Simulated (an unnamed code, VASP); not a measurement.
# V: VASP beside the unnamed code, part 2 of 3

Aim: how closely do two programs agree when they are given the same cell, functional and k mesh? Of the first pair: The cell is taken from a series of runs on this material, whose earlier steps may have relaxed, scaled, displaced or heated it; both programs get it as it stands.

VASP 6.6.1 and the unnamed code.

So far: Set-up; VASP: relaxation of cell and atoms, RPBE.

## 3. The unnamed code: relaxation of cell and atoms, RPBE

Level of this step: the unnamed code beside VASP: Kohn-Sham DFT, plane waves, RPBE (unnamed code).

The unnamed code runs on its default PAW (the set named soft_2) files.

The same cell, functional, mesh and smearing now go to the unnamed code, which takes its cutoff from its data sets.

File input.yaml:

```yaml
crystal:
  lattice:
    - [-1.512945, 1.512945, 1.512945]
    - [1.512945, -1.512945, 1.512945]
    - [1.512945, 1.512945, -1.512945]
  atoms:
    - { symbol: V, position: [0.0, 0.0, 0.0], spin: 2.0 }
magnetization:
  spin_polarized: true
kpoints:
  mp_grid: { grid: [15, 15, 15] }
scf:
  occupations: { method: fermi_dirac, width: 0.05 }
hamiltonian:
  xc: rpbe
  pseudopotentials: { kind: paw }
relax:
  f_tol: 0.01
  max_steps: 60
  cell: { stress_tol: 0.02 }
output:
  forces: true
  stress: true
```

Command:

```console
$ dft run input.yaml --threads 4 --pin off --max-ram 8192MiB --backend cpu --events-out ev --progress --plain --runs-dir out
```

Numbers of over 12 decimals in the logs are rounded to 6 here.

Log:

```text
Engine: dft, x86_64-unknown-linux-gnu
Pseudopotentials: kind: paw
Pseudopotential: V, paw, valence charge 13, recommended cutoff 420 eV (normal), V.paw
Functional definition: RPBE
  parameter kappa = 0.804
  parameter beta = 0.066725
  exchange = rpbe_x(kappa = kappa, mu = beta*pi^2/3)
  correlation = pbe_c(beta = beta)
Crystal: 1 atoms, lattice volume = 13.853 Å³
Basis set: ecut = 420 eV, 249 PW (Γ), exchange–correlation on 36×36×36 points (8 copies of the dense FFT grid, shifted against one another)
Bands: 12, of which v1, the nominal top of the filled ones, is band 7 counted from 1 (6 counted from 0)
Symmetry: 48 space group operations
Space group: Im-3m (ITA 229), of the structure as read, at distance tolerance 2.4e-5 Å
Magnetic group: BNS 229.140 (UNI 1642), of the structure as read, at distance tolerance 2.4e-5 Å
k-points: 120 of 3375
Non-local potential: V, projectors of the file, l = 0: 3, l = 1: 2, l = 2: 3, l = 3: 1
PAW form: soft (Blöchl's): semilocal exchange-correlation on the pseudo side does not see the compensation charge
PAW frozen core: V, regenerated for the run's functional, and the local potential with it (the file was generated under x = pbe(κ = 0.804, μ = 0.219515), c = pbe(β = 0.066725))
PAW one-centre angular grid: V, 590 points (default); XC on 64 Gauss nodes
Initial density: superposition of atomic densities (chi_scale 0.1, normalization cell)
Starting moments: Σ|m| = 2 μB on 1 of 1 site
Initial wavefunctions: pseudopotential atomic-orbital guess
Functional: x = rpbe, c = pbe(β = 0.066725)
SCF iter   1: F=—  HF=-2916.657360 eV  |F-HF|=—  |Δ(HF+E_count)|=         —  Δρ=1.20e-1 (↑1.20e-1 ↓3.86e-2)  dr2=1.34e0  dr2_m=6.85e-1  M=1.096 μB ∫|m|=1.096 μB  β_m=0.30  ethr=3.10e-3  ⟨swp⟩=4.1  Hψ=13333  notcnv=0
Mixer restart at iter 1: flushing history
preconditioner: auto → none  [metal: Δε(μ)=0.013 eV  Ē_g=9.009 eV  σ=0.050 eV  W_gap=0.07  n_scr=0 (ndim 8)  ℏωp=22.3 eV  f_vac=0.000  D(μ)=1.29/eV (n_scr^D=12)]
SCF iter   2: F=—  HF=-2916.117006 eV  |F-HF|=—  |Δ(HF+E_count)|=   5.40e-1  Δρ=5.92e-2 (↑5.92e-2 ↓4.46e-2)  dr2=7.67e-2  dr2_m=3.26e-1  M=1.085 μB ∫|m|=1.085 μB  β_m=0.41  ethr=3.10e-3  ⟨swp⟩=3.0  Hψ=7465  notcnv=0  defer=173
SCF iter   3: F=—  HF=-2916.915258 eV  |F-HF|=—  |Δ(HF+E_count)|=         —  Δρ=9.38e-2 (↑9.38e-2 ↓8.06e-2)  dr2=4.57e-2  dr2_m=9.60e-1  M=0.226 μB ∫|m|=0.226 μB  β_m=1.00  ethr=5.90e-4  ⟨swp⟩=2.1  Hψ=4231  notcnv=0  defer=173
Mixer restart at iter 3: flushing history
SCF iter   4: F=—  HF=-2916.865375 eV  |F-HF|=—  |Δ(HF+E_count)|=   4.99e-2  Δρ=2.96e-2 (↑2.74e-2 ↓2.96e-2)  dr2=3.89e-1  dr2_m=1.02e-3  M=0.160 μB ∫|m|=0.160 μB  β_m=0.41  ethr=3.85e-4  ⟨swp⟩=2.2  Hψ=5648  notcnv=0  defer=173
SCF iter   5: F=—  HF=-2916.818787 eV  |F-HF|=—  |Δ(HF+E_count)|=   4.66e-2  Δρ=6.42e-3 (↑6.42e-3 ↓4.86e-3)  dr2=2.40e-3  dr2_m=2.55e-3  M=0.119 μB ∫|m|=0.119 μB  β_m=0.40  ethr=3.85e-4  ⟨swp⟩=2.4  Hψ=6405  notcnv=0  defer=175
SCF iter   6: F=—  HF=-2916.824192 eV  |F-HF|=—  |Δ(HF+E_count)|=   5.40e-3  Δρ=5.07e-3 (↑3.93e-3 ↓5.07e-3)  dr2=2.08e-3  dr2_m=2.02e-3  M=0.097 μB ∫|m|=0.097 μB  β_m=0.70  ethr=1.85e-5  ⟨swp⟩=2.9  Hψ=5818  notcnv=0  defer=181
SCF iter   7: F=—  HF=-2916.832236 eV  |F-HF|=—  |Δ(HF+E_count)|=   8.04e-3  Δρ=1.99e-3 (↑1.99e-3 ↓9.69e-4)  dr2=3.58e-4  dr2_m=2.31e-4  M=0.021 μB ∫|m|=0.021 μB  β_m=0.85  ethr=1.60e-5  ⟨swp⟩=2.4  Hψ=5283  notcnv=0  defer=216
SCF iter   8: F=—  HF=-2916.832462 eV  |F-HF|=—  |Δ(HF+E_count)|=   2.26e-4  Δρ=6.18e-4 (↑6.18e-4 ↓3.54e-4)  dr2=1.55e-5  dr2_m=2.84e-5  M=0.008 μB ∫|m|=0.008 μB  β_m=0.93  ethr=2.75e-6  ⟨swp⟩=2.4  Hψ=3757  notcnv=0  defer=216
SCF iter   9: F=—  HF=-2916.832478 eV  |F-HF|=—  |Δ(HF+E_count)|=   1.58e-5  Δρ=6.44e-5 (↑6.44e-5 ↓3.96e-5)  dr2=1.40e-6  dr2_m=2.23e-8  M=0.000 μB ∫|m|=0.000 μB  β_m=0.96  ethr=1.19e-7  ⟨swp⟩=2.1  Hψ=4214  notcnv=0  defer=216
SCF iter  10: F=—  HF=-2916.832479 eV  |F-HF|=—  |Δ(HF+E_count)|=   1.03e-6  Δρ=1.18e-5 (↑1.18e-5 ↓6.86e-6)  dr2=3.55e-9  dr2_m=1.08e-8  M=0.000 μB ∫|m|=0.000 μB  β_m=0.98  ethr=1.08e-8  ⟨swp⟩=2.6  Hψ=4344  notcnv=0  defer=216
SCF iter  11: F=—  HF=-2916.832479 eV  |F-HF|=—  |Δ(HF+E_count)|=   1.92e-9  Δρ=4.21e-6 (↑4.21e-6 ↓1.84e-6)  dr2=3.04e-9  dr2_m=5.92e-10  M=-0.000 μB ∫|m|=0.000 μB  β_m=0.99  ethr=2.73e-11  ⟨swp⟩=2.0  Hψ=4480  notcnv=0  defer=216
SCF iter  12: F=—  HF=-2916.832479 eV  |F-HF|=—  |Δ(HF+E_count)|=   1.13e-9  Δρ=6.99e-7 (↑6.99e-7 ↓5.62e-7)  dr2=5.81e-12  dr2_m=4.96e-11  M=-0.000 μB ∫|m|=0.000 μB  β_m=1.00  ethr=2.34e-11  ⟨swp⟩=2.6  Hψ=4129  notcnv=0  defer=216
SCF iter  13: F=-2916.832479 eV  HF=-2916.832479 eV  |F-HF|=2.73e-12  |Δ(HF+E_count)|=  3.05e-11  Δρ=1.07e-7 (↑1.07e-7 ↓7.81e-8)  dr2=3.89e-12  dr2_m=1.84e-13  M=-0.000 μB ∫|m|=0.000 μB  ethr=1.00e-12  ⟨swp⟩=1.0  Hψ=6728  notcnv=0
[...]
SCF iter   5: F=—  HF=-2916.832775 eV  |F-HF|=—  |Δ(HF+E_count)|=   3.09e-5  Δρ=5.05e-5 (↑2.07e-5 ↓5.05e-5)  dr2=3.81e-7  dr2_m=9.73e-8  M=0.001 μB ∫|m|=0.001 μB  β_m=0.92  ethr=2.26e-8  ⟨swp⟩=2.0  Hψ=4485  notcnv=0
SCF iter   6: F=—  HF=-2916.832777 eV  |F-HF|=—  |Δ(HF+E_count)|=   1.86e-6  Δρ=1.82e-5 (↑7.10e-6 ↓1.82e-5)  dr2=4.88e-8  dr2_m=1.22e-8  M=0.000 μB ∫|m|=0.000 μB  β_m=0.96  ethr=2.93e-9  ⟨swp⟩=2.1  Hψ=4215  notcnv=0
SCF iter   7: F=-2916.832777 eV  HF=-2916.832777 eV  |F-HF|=3.36e-9  |Δ(HF+E_count)|=   1.91e-7  Δρ=2.95e-6 (↑2.86e-6 ↓2.95e-6)  dr2=4.40e-9  dr2_m=4.06e-12  M=-0.000 μB ∫|m|=0.000 μB  ethr=3.75e-10  ⟨swp⟩=1.1  Hψ=8364  notcnv=0
the starting moments were not kept: the SCF closed with an absolute magnetisation of 1.3e-6 μB, where they sum to 2 μB in size (1 site). That is at most 0.1 of that sum. Measured as dr2_m measures the in/out step, that magnetisation stands 5.9e-13 eV from none, at or under the dr2_threshold of 1.0e-7 eV: it is no larger than a step whose dr2_m would equal this threshold.
SCF 2 converged in 7 iterations: F = -2916.832777 eV  dr2 = 4.40e-9
relax step   2: F+E_penalty+E_count = -2916.83277726 eV  Δ(F+E_penalty+E_count) = -2.980e-4 eV  max|allowed force component| = 0.000e0 eV/Å  Δτ_max = 0.0000 Å  P = +0.120 GPa  Ω = 13.765 Å³  energy of the carried Pulay correction = +6.704e-5 eV  (7 SCF iters, dr2 threshold 1.00e-7 eV, accepted)
[...]
relax step   3: F+E_penalty+E_count = -2916.83277342 eV  Δ(F+E_penalty+E_count) = +3.838e-6 eV  max|allowed force component| = 0.000e0 eV/Å  Δτ_max = 0.0000 Å  P = -0.001 GPa  Ω = 13.774 Å³  energy of the carried Pulay correction = +5.960e-5 eV  (7 SCF iters, dr2 threshold 3.58e-8 eV, accepted)
[...]
relax step   4: F+E_penalty+E_count = -2916.83270751 eV  Δ(F+E_penalty+E_count) = +6.592e-5 eV  max|allowed force component| = 0.000e0 eV/Å  Δτ_max = 0.0000 Å  P = +0.002 GPa  Ω = 13.774 Å³  stress off target by 2.18e-3 GPa  SCF on the basis re-selected at this cell (its energy is not comparable with the rows above)  (8 SCF iters)
basis re-selected at this cell: Δ(F+E_penalty+E_count) = +6.592e-5 eV, ΔP = +0.003 GPa vs the last step (what re-selecting the basis moved, of the pressure what is left beyond the Pulay correction that the steps carried, after the strain that the cell walked since its last selection, with what the two solves' SCF thresholds leave and, on support functions, any second-order correction that the steps lacked; it is no measure of the basis error at this ecutwfc). This SCF's stress stands 2.18e-3 GPa from its target on what of the cell is left free (relax.cell.stress_tol is 2.00e-2 GPa) and its largest allowed force component is 0.00e0 eV/Å (relax.f_tol is 1.00e-2 eV/Å): [rest of the remark cut]
SCF converged after 8 iterations
Magnetization: -0.0000 μB (6.5000 up, 6.5000 down)
Absolute magnetization: 0.0000 μB (∫|ρ↑−ρ↓|, with the PAW one-centre terms)
Spin contamination: 0.0000 ħ² per cell (⟨S²⟩ above its minimum at these occupations)
Per-site moments (μB) at R_I (Å): [(-4.936908982536131e-10, 1.078917)]
Free energy (F): -2916.832708 eV
Harris-Foulkes:  -2916.832708 eV  (|F-HF|=9.09e-13)
Internal energy: -2916.819101 eV  (E = F + TS)
E sigma→0 (E₀):  -2916.825904 eV
Entropy (-TS):   -0.013607 eV (-13.607 meV/atom)
Fermi energy:    16.226110 eV
--- Per-component energies (eV) ---
  E_band       = -149.356208
  E_kinetic    = 335.847739
  E_local      = -908.265600  (includes V_loc(G=0)·N_el)
  E_nonlocal   = -46.853746
  E_hartree    = 416.086396
  E_xc         = -130.533682
  E_vxc        = -165.185417  (∫ρ·V_xc dr)
  E_paw        = -1116.877100  (= ΣΔE_a)
  E_vpaw       = -197.072252  (= ΣTr[D̂ρ^β])
  E_aug_tail   = 0.000278  (compensation charges beyond the density's cutoff)
  E_ewald      = -1466.171534
  E_core_change = -0.051851  (= ΣΔE_core)
  E_smearing   = -0.013607  (= −TS)
  E_closure    = 0.000000  (closes the sum)
  Σ components = -2916.832708   (vs F -2916.832708, Δ=0.00e0)
--- Forces (eV/Å), atoms counted from 1 ---
  atom   1  V     -0.00000000    -0.00000000     0.00000000
  max |Σ_I F_I| component: 4.31e-32 eV/Å
--- Stress (GPa, compression-positive) ---
        0.002181      -0.000000       0.000000
        0.000000       0.002181       0.000000
        0.000000       0.000000       0.002181
  P = ⅓ Tr σ = 0.0022 GPa (0.022 kbar)
--- Relaxed structure (3 steps of the walk, 3 accepted, 1 SCFs on fresh bases) ---
  F+E_penalty+E_count = -2916.83270751 eV   max|allowed force component| = 0.000e0 eV/Å   (the final SCF, on the basis selected at the relaxed cell)
  cell:  # Å, volume = 13.7743 Å³
    - [-1.510093, 1.510093, 1.510093]
    - [1.510093, -1.510093, 1.510093]
    - [1.510093, 1.510093, -1.510093]
  atoms:
    - { symbol: V, position: [0.0, 0.0, 0.0] }
```

The job ended after 6.5 s (4 threads of Intel Xeon at 2.70GHz, shared host; peak memory 0.36 GiB).

## 4. Side by side

Known differences besides the potentials themselves: the cutoff is 420 eV in the unnamed code and 500 eV in VASP; the unnamed code makes its cores anew for this functional, VASP keeps those of its PBE data sets; the unnamed code adds a Pulay correction to the stress that steers its cell, VASP none. Total energies have different zeros and are not compared.

Compared:

| quantity | unnamed code | VASP | difference |
| --- | --- | --- | --- |
| volume (Å³) | 13.77 | 13.78 | -0.07 % |
| edge a after relaxation, in the typed setting (Å) | 2.616 | 2.616 | -0.02 % |

## 5. The unnamed code: relaxation of cell and atoms, PBEsol

The relaxed volume is the usual yardstick between codes: in a stiff, nearly cubic crystal its relative difference is about their pressure difference at one cell divided by the bulk modulus.

The two relaxations start from unlike cells of this crystal, so only their ends are compared.

input.yaml: that of step 3 with these lines changed.

```diff
@@ -14,3 +14,3 @@
 hamiltonian:
-  xc: rpbe
+  xc: pbesol
   pseudopotentials: { kind: paw }
```

Log:

```text
[...]
Crystal: 1 atoms, lattice volume = 13.853 Å³
Basis set: ecut = 420 eV, 249 PW (Γ), exchange–correlation on 36×36×36 points (8 copies of the dense FFT grid, shifted against one another)
Bands: 12, of which v1, the nominal top of the filled ones, is band 7 counted from 1 (6 counted from 0)
Symmetry: 48 space group operations
[...]
0.000000      -0.007209      -0.000000
        0.000000      -0.000000      -0.007209
  P = ⅓ Tr σ = -0.0072 GPa (-0.072 kbar)
--- Relaxed structure (4 steps of the walk, 4 accepted, 1 SCFs on fresh bases) ---
[...]
cell:  # Å, volume = 12.9407 Å³
    - [-1.478992, 1.478992, 1.478992]
    - [1.478992, -1.478992, 1.478992]
    - [1.478992, 1.478992, -1.478992]
  atoms:
    - { symbol: V, position: [0.0, 0.0, 0.0] }
[key lines of the parts left out:]
SCF converged after 8 iterations
Magnetization: 0.0000 μB (6.5000 up, 6.5000 down)
Free energy (F): -2885.299369 eV
Fermi energy:    17.180140 eV
```

The job ended after 7.9 s (4 threads of Intel Xeon at 2.70GHz, shared host; peak memory 0.37 GiB).

## 6. VASP: relaxation of cell and atoms, PBEsol

Its own start cell and the same functional, mesh and smearing now go to VASP, with its own data sets.

File INCAR:

```
SYSTEM = V
PREC = Accurate
ENCUT = 500
EDIFF = 1E-07
NELM = 200
ISMEAR = -1
SIGMA = 0.05
LREAL = .FALSE.
ALGO = Normal
GGA = PS
NBANDS = 13
ISPIN = 2
MAGMOM = 0
LASPH = .TRUE.
LMAXMIX = 4
LORBIT = 11
LWAVE = .FALSE.
LCHARG = .FALSE.
ISIF = 3
IBRION = 2
NSW = 80
EDIFFG = -0.005
GGA_COMPAT = .FALSE.
NELMIN = 4
KPAR = 2
```

File POSCAR:

```
V
1.0
   -1.4795852222      1.4795852222      1.4795852222
    1.4795852222     -1.4795852222      1.4795852222
    1.4795852222      1.4795852222     -1.4795852222
V
1
Direct
    0.0000000000      0.0000000000      0.0000000000
```

File KPOINTS:

```
Automatic mesh
0
Gamma
15 15 15
0 0 0
```

Potentials, in the order of the species: V_sv (PBE family, release 64).

Command:

```console
$ mpirun -np 2 vasp_std
```

Log:

```text
[banner, memory and clock lines left out]
running    2 mpi-ranks, on    1 nodes
[...]
[... a notice as in an earlier step ...]

 LDA part: xc-table for (Slater+PW92), standard interpolation
 POSCAR, INCAR and KPOINTS ok, starting setup
[...]
entering main loop
       N       E                     dE             d eps       ncg     rms          rms(c)
DAV:   1     0.886086707720E+02    0.88609E+02   -0.67035E+03  6287   0.107E+03
DAV:   2    -0.987016481637E+01   -0.98479E+02   -0.95432E+02  6410   0.311E+02
DAV:   3    -0.111352534101E+02   -0.12651E+01   -0.12629E+01  6855   0.403E+01
DAV:   4    -0.111411307498E+02   -0.58773E-02   -0.58772E-02  6805   0.289E+00
[...]
DAV:  10    -0.964379110985E+01   -0.71975E-05   -0.38220E-06  6555   0.233E-02    0.285E-03
DAV:  11    -0.964379127213E+01   -0.16228E-06   -0.21763E-07  6701   0.759E-03    0.124E-03
DAV:  12    -0.964379129860E+01   -0.26476E-07   -0.35229E-09  3260   0.828E-04
   1 F= -.96437913E+01 E0= -.96379982E+01  d E =-.964379E+01  mag=     0.0000
[...]
DAV:   2    -0.964379509513E+01    0.59744E-03   -0.11923E-03  6260   0.587E-01    0.543E-02
DAV:   3    -0.964378851212E+01    0.65830E-05   -0.72062E-06  6550   0.302E-02    0.324E-02
DAV:   4    -0.964378562922E+01    0.28829E-05   -0.48398E-06  6380   0.243E-02    0.194E-03
DAV:   5    -0.964378554654E+01    0.82681E-07   -0.57039E-08  4342   0.358E-03
   2 F= -.96437855E+01 E0= -.96380092E+01  d E =0.575207E-05  mag=     0.0000
 trial-energy change:    0.000006  1 .order    0.000005   -0.000019    0.000029
 step:   0.3761(harm=  0.3918)  dis= 0.00000  next Energy=    -9.643795 (dE=-0.352E-05)
[...]
N       E                     dE             d eps       ncg     rms          rms(c)
DAV:   1    -0.964403118179E+01   -0.24555E-03   -0.33642E-03  6240   0.975E-01    0.175E-01
DAV:   2    -0.964379864095E+01    0.23254E-03   -0.46755E-04  6260   0.367E-01    0.338E-02
DAV:   3    -0.964379567329E+01    0.29677E-05   -0.27987E-06  6540   0.189E-02    0.201E-02
DAV:   4    -0.964379420436E+01    0.14689E-05   -0.18909E-06  6380   0.152E-02    0.123E-03
DAV:   5    -0.964379427710E+01   -0.72742E-07   -0.22069E-08  3690   0.223E-03
   3 F= -.96437943E+01 E0= -.96380076E+01  d E =-.297850E-05  mag=    -0.0000
[...]
reached required accuracy - stopping structural energy minimisation
```

OUTCAR, selected parts (step 6):

```text
  Total        0.0000136      0.0000136      0.0000136     -0.0000000     -0.0000000      0.0000000
  in kB        0.0016854      0.0016854      0.0016854     -0.0000000     -0.0000000      0.0000000
  external PRESSURE =       0.0016854 kB  Pullay stress =       0.0000000 kB

 POSITION                                       TOTAL-FORCE (eV/Angst)
 -----------------------------------------------------------------------------------
      0.00000      0.00000      0.00000         0.000000     -0.000000     -0.000000
 -----------------------------------------------------------------------------------
    total drift:                                0.000000     -0.000000      0.000000

  FREE ENERGIE OF THE ION-ELECTRON SYSTEM (eV)
  ---------------------------------------------------
  free  energy   TOTEN  =        -9.6437942771 eV

  energy  without entropy=       -9.6322208396  energy(sigma->0) =       -9.63800756

 magnetization (x)
# of ion       s       p       d       tot
------------------------------------------
    1        0.000   0.000  -0.000  -0.000

[... 2 parts as in an earlier step ...]

[... 2 further parts left out ...]
[key lines of the parts left out:]
E-fermi :  10.0684
```

## 7. Differences

Compared:

| quantity | unnamed code | VASP | difference |
| --- | --- | --- | --- |
| volume (Å³) | 12.94 | 12.95 | -0.06 % |
| edge a after relaxation, in the typed setting (Å) | 2.562 | 2.562 | -0.02 % |

[end of part 2 of 3]

[Lines on the potential files, build, host, timing and source positions are cut from VASP's logs without a mark.]

[Logs are printed without paths, hosts, clocks, repeated set-up lines and the standing remarks that a program may print on its own settings, such as how far it seeks lower states.]

[Hosts, paths, dates, database ids (printed as entryN), source tags and the programs' standing remarks are cut or masked in the printed files.]

[VASP runs that did not converge can be left out without a line of their own.]
